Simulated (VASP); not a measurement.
# Mg2Co with LDA: from relaxation to properties, part 3 of 6

Aim: relax Mg2Co, then compute properties on the relaxed cell. The cell is invented: other elements were put on sites of a known structure type. It may not be a known or stable phase. A warning ahead: between some runs the electronic state changes, as is said there, so values from before and after such a change belong to different solutions.

VASP 6.6.1, plane waves and PAW; the level of theory is named at each step.

Still holding for the runs below: The cell holds one magnetic atom, so no antiferromagnetic order fits into it. The k-mesh is coarse for a metal.

So far, moment of the cell, from the last line of the log (μB): step 3 (second relaxation) 1.26. The relaxed cell has a = 2.702, c = 6.793 Å (conventional setting).

### 4. Single point with fields (LDA)

Level of this step: LDA, spin-polarised from a ferromagnetic start (one magnetic atom a cell); plane waves and PAW (Mg, Co); invented cell (VASP).

The relaxed cell gets a fresh self-consistent run, on a basis set for its own volume, to fix the density and to check the remaining stress.

Input file INCAR:

```
SYSTEM = Mg2Co
PREC = Accurate
ENCUT = 400
EDIFF = 1E-06
NELM = 100
ISMEAR = -1
SIGMA = 0.05
LREAL = .FALSE.
ALGO = Normal
GGA = CA
ISPIN = 2
MAGMOM = 0 0 2
LMAXMIX = 4
LORBIT = 11
LWAVE = .FALSE.
LCHARG = .TRUE.
ISIF = 2
LELF = .TRUE.
LVHAR = .TRUE.
```

Input file POSCAR:

```
Mg2Co
1.0
    2.7016898208      0.0000000000      0.0000000000
    0.0000000000      2.7016898208      0.0000000000
    0.0000000000      0.0000000000      6.7929541134
Mg Co
2 1
Direct
    0.5000000000      0.0000000000      0.8146353671
    0.0000000000      0.5000000000      0.1853646329
    0.0000000000      0.0000000000      0.5000000000
```

Input file KPOINTS:

```
Automatic mesh
0
Gamma
8 8 4
0 0 0
```

The projector-augmented-wave data sets are Mg and Co (LDA family, release 64).

The run is started by

```sh
$ mpirun -np 1 vasp_std
```

Output:

```text
[... set-up lines as in an earlier step ...]
 entering main loop
       N       E                     dE             d eps       ncg     rms          rms(c)
DAV:   1     0.349856785503E+02    0.34986E+02   -0.43736E+03  1980   0.856E+02
DAV:   3    -0.112367675716E+02   -0.12361E+01   -0.12094E+01  2380   0.346E+01
DAV:   4    -0.112542652794E+02   -0.17498E-01   -0.17488E-01  2296   0.375E+00
DAV:   5    -0.112547700100E+02   -0.50473E-03   -0.50470E-03  2380   0.678E-01    0.100E+01
DAV:   6    -0.172369505197E+02   -0.59822E+01   -0.61321E+01  2282   0.115E+02    0.259E+01
DAV:   7    -0.103758637238E+02    0.68611E+01   -0.20390E+01  2350   0.671E+01    0.404E+00
DAV:   8    -0.102453183979E+02    0.13055E+00   -0.18461E+00  2755   0.150E+01    0.199E+00
DAV:   9    -0.102228370991E+02    0.22481E-01   -0.97237E-02  2326   0.425E+00    0.763E-01
DAV:  10    -0.102188166903E+02    0.40204E-02   -0.96034E-03  2815   0.118E+00    0.306E-01
DAV:  11    -0.102175712621E+02    0.12454E-02   -0.96761E-04  2784   0.403E-01    0.195E-01
DAV:  12    -0.102173790994E+02    0.19216E-03   -0.10154E-03  2686   0.352E-01    0.104E-01
DAV:  13    -0.102172365465E+02    0.14255E-03   -0.26176E-04  2703   0.244E-01    0.609E-02
DAV:  14    -0.102172275752E+02    0.89713E-05   -0.39883E-05  2384   0.102E-01    0.396E-02
DAV:  15    -0.102172229094E+02    0.46658E-05   -0.14199E-05  2528   0.460E-02    0.176E-02
DAV:  16    -0.102172213686E+02    0.15408E-05   -0.25904E-06  1194   0.242E-02    0.102E-02
DAV:  17    -0.102172207468E+02    0.62182E-06   -0.28226E-06  1365   0.186E-02
   1 F= -.10217221E+02 E0= -.10203757E+02  d E =-.269273E-01  mag=     1.2570
```

Run time: 55 s. Hardware: 1 MPI rank of AMD EPYC 7R43, shared host; peak memory 0.12 GiB.

From OUTCAR (step 4):

```text
  LATTYP: Found a simple tetragonal cell.
 ALAT       =     2.7016898208
 C/A-ratio  =     2.5143353101

The static configuration has the point symmetry D_2d.

 Found     45 irreducible k-points:

   ENCUT  =  400.0 eV  29.40 Ry    5.42 a.u.   4.41  4.41 11.08*2*pi/ulx,y,z

   NELECT =      13.0000    total number of electrons

 E-fermi :   4.5320

 spin component 1
 k-point     1 :       0.0000    0.0000    0.0000
  band No.  band energies     occupation
    ...
      4       1.8843      1.00000
      5       2.4965      1.00000
      6       3.3949      1.00000
      7       3.3949      1.00000
      8       3.5328      1.00000
      9       9.0880      0.00000
     10      10.8398      0.00000
     11      14.3655      0.00000

 k-point     2 :       0.1250    0.0000    0.0000
  band No.  band energies     occupation
    ...
      4       1.9850      1.00000
      5       2.5667      1.00000
      6       3.3158      1.00000
      7       3.4109      1.00000
      8       3.4428      1.00000
      9       9.3851      0.00000
     10      11.0290      0.00000
     11      11.9830      0.00000

 k-point     3 :       0.2500    0.0000    0.0000
  band No.  band energies     occupation
    ...
      4       2.3047      1.00000
      5       2.7394      1.00000
      6       3.2338      1.00000
      7       3.2724      1.00000
      8       3.4500      1.00000
      9       8.2747      0.00000
     10      10.3929      0.00000
     11      11.2854      0.00000

 k-point     4 :       0.3750    0.0000    0.0000
  band No.  band energies     occupation
    ...
      4       2.7879      1.00000
      5       3.0349      1.00000
      6       3.2803      1.00000
      7       3.4892      1.00000
      8       3.7980      1.00000
      9       5.5405      0.00000
     10       8.3949      0.00000
     11       8.6478      0.00000

  Total       -0.0051046     -0.0051046      0.0187579      0.0000000      0.0000000      0.0000000
  in kB       -0.1649457     -0.1649457      0.6061283      0.0000000      0.0000000      0.0000000
  external PRESSURE =       0.0920789 kB  Pullay stress =       0.0000000 kB

  energy-cutoff  :      400.00
  volume of cell :       49.58
      direct lattice vectors                 reciprocal lattice vectors
     2.701689821  0.000000000  0.000000000     0.370138716  0.000000000  0.000000000
     0.000000000  2.701689821  0.000000000     0.000000000  0.370138716  0.000000000
     0.000000000  0.000000000  6.792954113     0.000000000  0.000000000  0.147211358

 POSITION                                       TOTAL-FORCE (eV/Angst)
 -----------------------------------------------------------------------------------
      1.35084      0.00000      5.53378         0.000000     -0.000000     -0.006232
      0.00000      1.35084      1.25917        -0.000000     -0.000000      0.006232
      0.00000      0.00000      3.39648        -0.000000      0.000000      0.000000
 -----------------------------------------------------------------------------------
    total drift:                                0.000000      0.000000      0.000000

  FREE ENERGIE OF THE ION-ELECTRON SYSTEM (eV)
  ---------------------------------------------------
  free  energy   TOTEN  =       -10.2172207468 eV

  energy  without entropy=      -10.1902934354  energy(sigma->0) =      -10.20375709

 total charge
# of ion       s       p       d       tot
------------------------------------------
    1        0.247   0.176   0.026   0.450
    2        0.247   0.176   0.026   0.450
    3        0.435   0.288   7.328   8.051
--------------------------------------------------
tot          0.930   0.641   7.380   8.951

[... 5 parts as in an earlier step ...]

[... 10 further parts left out ...]
```

With spin, VASP writes an ELF for each channel.

This step gave:

* SCF cycles: 17
* pressure: 0.009208 GPa

Valence electrons inside each PAW sphere by angular momentum. Sphere charges, by row:

```tsv
atom	s (e)	p (e)	d (e)	tot (e)
Mg1	0.247	0.176	0.026	0.45
Mg2	0.247	0.176	0.026	0.45
Co3	0.435	0.288	7.328	8.051
```

Spin density in the ac plane at fractional y = 0.000, with atoms of Mg and Co within 0.2 Å of it.

Values in e/Å³, 24 rows by 14 columns, each cell a mean:
```
0.0 0.0 0.0 0.0 0.0 0.0 0.0 0.0 0.0 0.0 0.0 0.0 0.0 0.0
0.0 0.0 0.0 0.0 0.0 0.0 0.0 0.0 0.0 0.0 0.0 0.0 0.0 0.0
0.0 0.0 0.0 0.0 0.0 0.0 0.0 0.0 0.0 0.0 0.0 0.0 0.0 0.0
0.0 0.0 0.0 0.0 0.0 0.0 0.0 0.0 0.0 0.0 0.0 0.0 0.0 0.0
0.0 0.0 0.0 0.0 0.0 0.0 0.0 0.0 0.0 0.0 0.0 0.0 0.0 0.0
0.0 0.0 0.0 0.0 0.0 0.0 0.0 0.0 0.0 0.0 0.0 0.0 0.0 0.0
0.0 0.0 0.0 0.0 0.0 0.0 0.0 0.0 0.0 0.0 0.0 0.0 0.0 0.0
0.0 0.0 0.0 0.0 0.0 0.0 0.0 0.0 0.0 0.0 0.0 0.0 0.0 0.0
0.0 0.0 0.0 0.0 0.0 0.0 0.0 0.0 0.0 0.0 0.0 0.0 0.0 0.0
0.3 0.3 0.2 0.1 0.0 0.0 0.0 0.0 0.0 0.0 0.0 0.1 0.2 0.3
1.2 1.1 0.7 0.3 0.1 0.0 0.0 0.0 0.0 0.0 0.1 0.3 0.7 1.1
1.9 1.6 1.1 0.4 0.1 0.0 0.0 0.0 0.0 0.0 0.1 0.4 1.1 1.6
1.4 1.2 0.8 0.4 0.1 0.0 0.0 0.0 0.0 0.0 0.1 0.4 0.8 1.2
0.5 0.5 0.3 0.1 0.0 0.0 0.0 0.0 0.0 0.0 0.0 0.1 0.3 0.5
0.1 0.1 0.0 0.0 0.0 0.0 0.0 0.0 0.0 0.0 0.0 0.0 0.0 0.1
0.0 0.0 0.0 0.0 0.0 0.0 0.0 0.0 0.0 0.0 0.0 0.0 0.0 0.0
0.0 0.0 0.0 0.0 0.0 0.0 0.0 0.0 0.0 0.0 0.0 0.0 0.0 0.0
0.0 0.0 0.0 0.0 0.0 0.0 0.0 0.0 0.0 0.0 0.0 0.0 0.0 0.0
0.0 0.0 0.0 0.0 0.0 0.0 0.0 0.0 0.0 0.0 0.0 0.0 0.0 0.0
0.0 0.0 0.0 0.0 0.0 0.0 0.0 0.0 0.0 0.0 0.0 0.0 0.0 0.0
0.0 0.0 0.0 0.0 0.0 0.0 0.0 0.0 0.0 0.0 0.0 0.0 0.0 0.0
0.0 0.0 0.0 0.0 0.0 0.0 0.0 0.0 0.0 0.0 0.0 0.0 0.0 0.0
0.0 0.0 0.0 0.0 0.0 0.0 0.0 0.0 0.0 0.0 0.0 0.0 0.0 0.0
0.0 0.0 0.0 0.0 0.0 0.0 0.0 0.0 0.0 0.0 0.0 0.0 0.0 0.0
```
Columns run along a (2.7 Å), rows up along c (6.8 Å). Atoms in or near the plane, at fractional coordinates: Mg at (0.50, 0.81), Co at (0.00, 0.50).

Electrostatic potential energy in the ac plane at fractional y = 0.000, with atoms of Mg and Co within 0.2 Å of it. With pseudopotentials it is smooth inside the atoms' cores, unlike the true potential.

Ten even steps from '_' (-72 eV) to '@' (3 eV), each cell a mean:
```
@@@@@@@@@@@@%%%%%%@@@@@@@@@@
@@@@@@@@%%%%######%%%%@@@@@@
@@@@@@%%##**********##%%@@@@
@@@@%%##**************##%%@@
@@@@%%##******++******##%%@@
@@@@@@%%##**********##%%@@@@
@@@@@@%%%%##########%%%%@@@@
@@@@@@@@@@@@%%%%%%@@@@@@@@@@
%%%%%%@@@@@@@@@@@@@@@@@@%%%%
==++**%%%%@@@@@@@@@@%%%%**++
____..++%%@@@@@@@@@@%%++..__
______==##%%@@@@@@%%##==____
______++%%@@@@@@@@@@%%++____
::--++##%%@@@@@@@@@@%%##++--
####%%@@@@@@@@@@@@@@@@@@%%##
@@@@@@@@@@@@@@@@@@@@@@@@@@@@
@@@@@@@@@@@@@@@@@@@@@@@@@@@@
@@@@@@@@@@@@@@@@@@@@@@@@@@@@
@@@@@@@@@@@@@@@@@@@@@@@@@@@@
@@@@@@@@@@@@@@@@@@@@@@@@@@@@
@@@@@@@@@@@@@@@@@@@@@@@@@@@@
@@@@@@@@@@@@@@@@@@@@@@@@@@@@
@@@@@@@@@@@@@@@@@@@@@@@@@@@@
@@@@@@@@@@@@@@@@@@@@@@@@@@@@
```
Columns run along a (2.7 Å; values clipped at the 3rd and 97th percentile), rows up along c (6.8 Å). Atoms in or near the plane, at fractional coordinates: Mg at (0.50, 0.81), Co at (0.00, 0.50).

Valence density in the ac plane at fractional y = 0.000, with atoms of Mg and Co within 0.2 Å of it. It is the smooth field of the valence electrons, not physical close to the nuclei.

Ten steps, logarithmic in the rise over the least value, from '0' (0.0 e/Å³) to '9' (9.2 e/Å³), each cell a mean:
```
11111111111111
11111100011111
11110000000111
11110000000111
11110000000111
11111000001111
22211111111122
22222211122222
44332222222334
77643222223467
98864322234688
99875322235789
99864322234689
87653222223567
55432211122345
33222111112223
22221111111222
21111111111111
11111111111111
11111111111111
11111111111111
11111111111111
11111111111111
11111111111111
```
Columns run along a (2.7 Å), rows up along c (6.8 Å). Atoms in or near the plane, at fractional coordinates: Mg at (0.50, 0.81), Co at (0.00, 0.50).

In this run the pressure is 0.01 GPa, small enough to go on; single stress components reach 0.06 GPa.

(Continued in part 4 of 6.)

[Lines on the potential files, build, host, timing and source positions are cut from VASP's logs without a mark.]

[Logs are printed without paths, hosts, clocks, repeated set-up lines and the standing remarks that a program may print on its own settings, such as how far it seeks lower states.]

[Hosts, paths, dates, database ids (printed as entryN), source tags and the programs' standing remarks are cut or masked in the printed files.]

[A measured line is paired with the nearest computed mode of its activity, which favours agreement.]

[In band tables of VASP the shares of atoms and orbitals are scaled to a sum of 1 inside the atoms' spheres.]
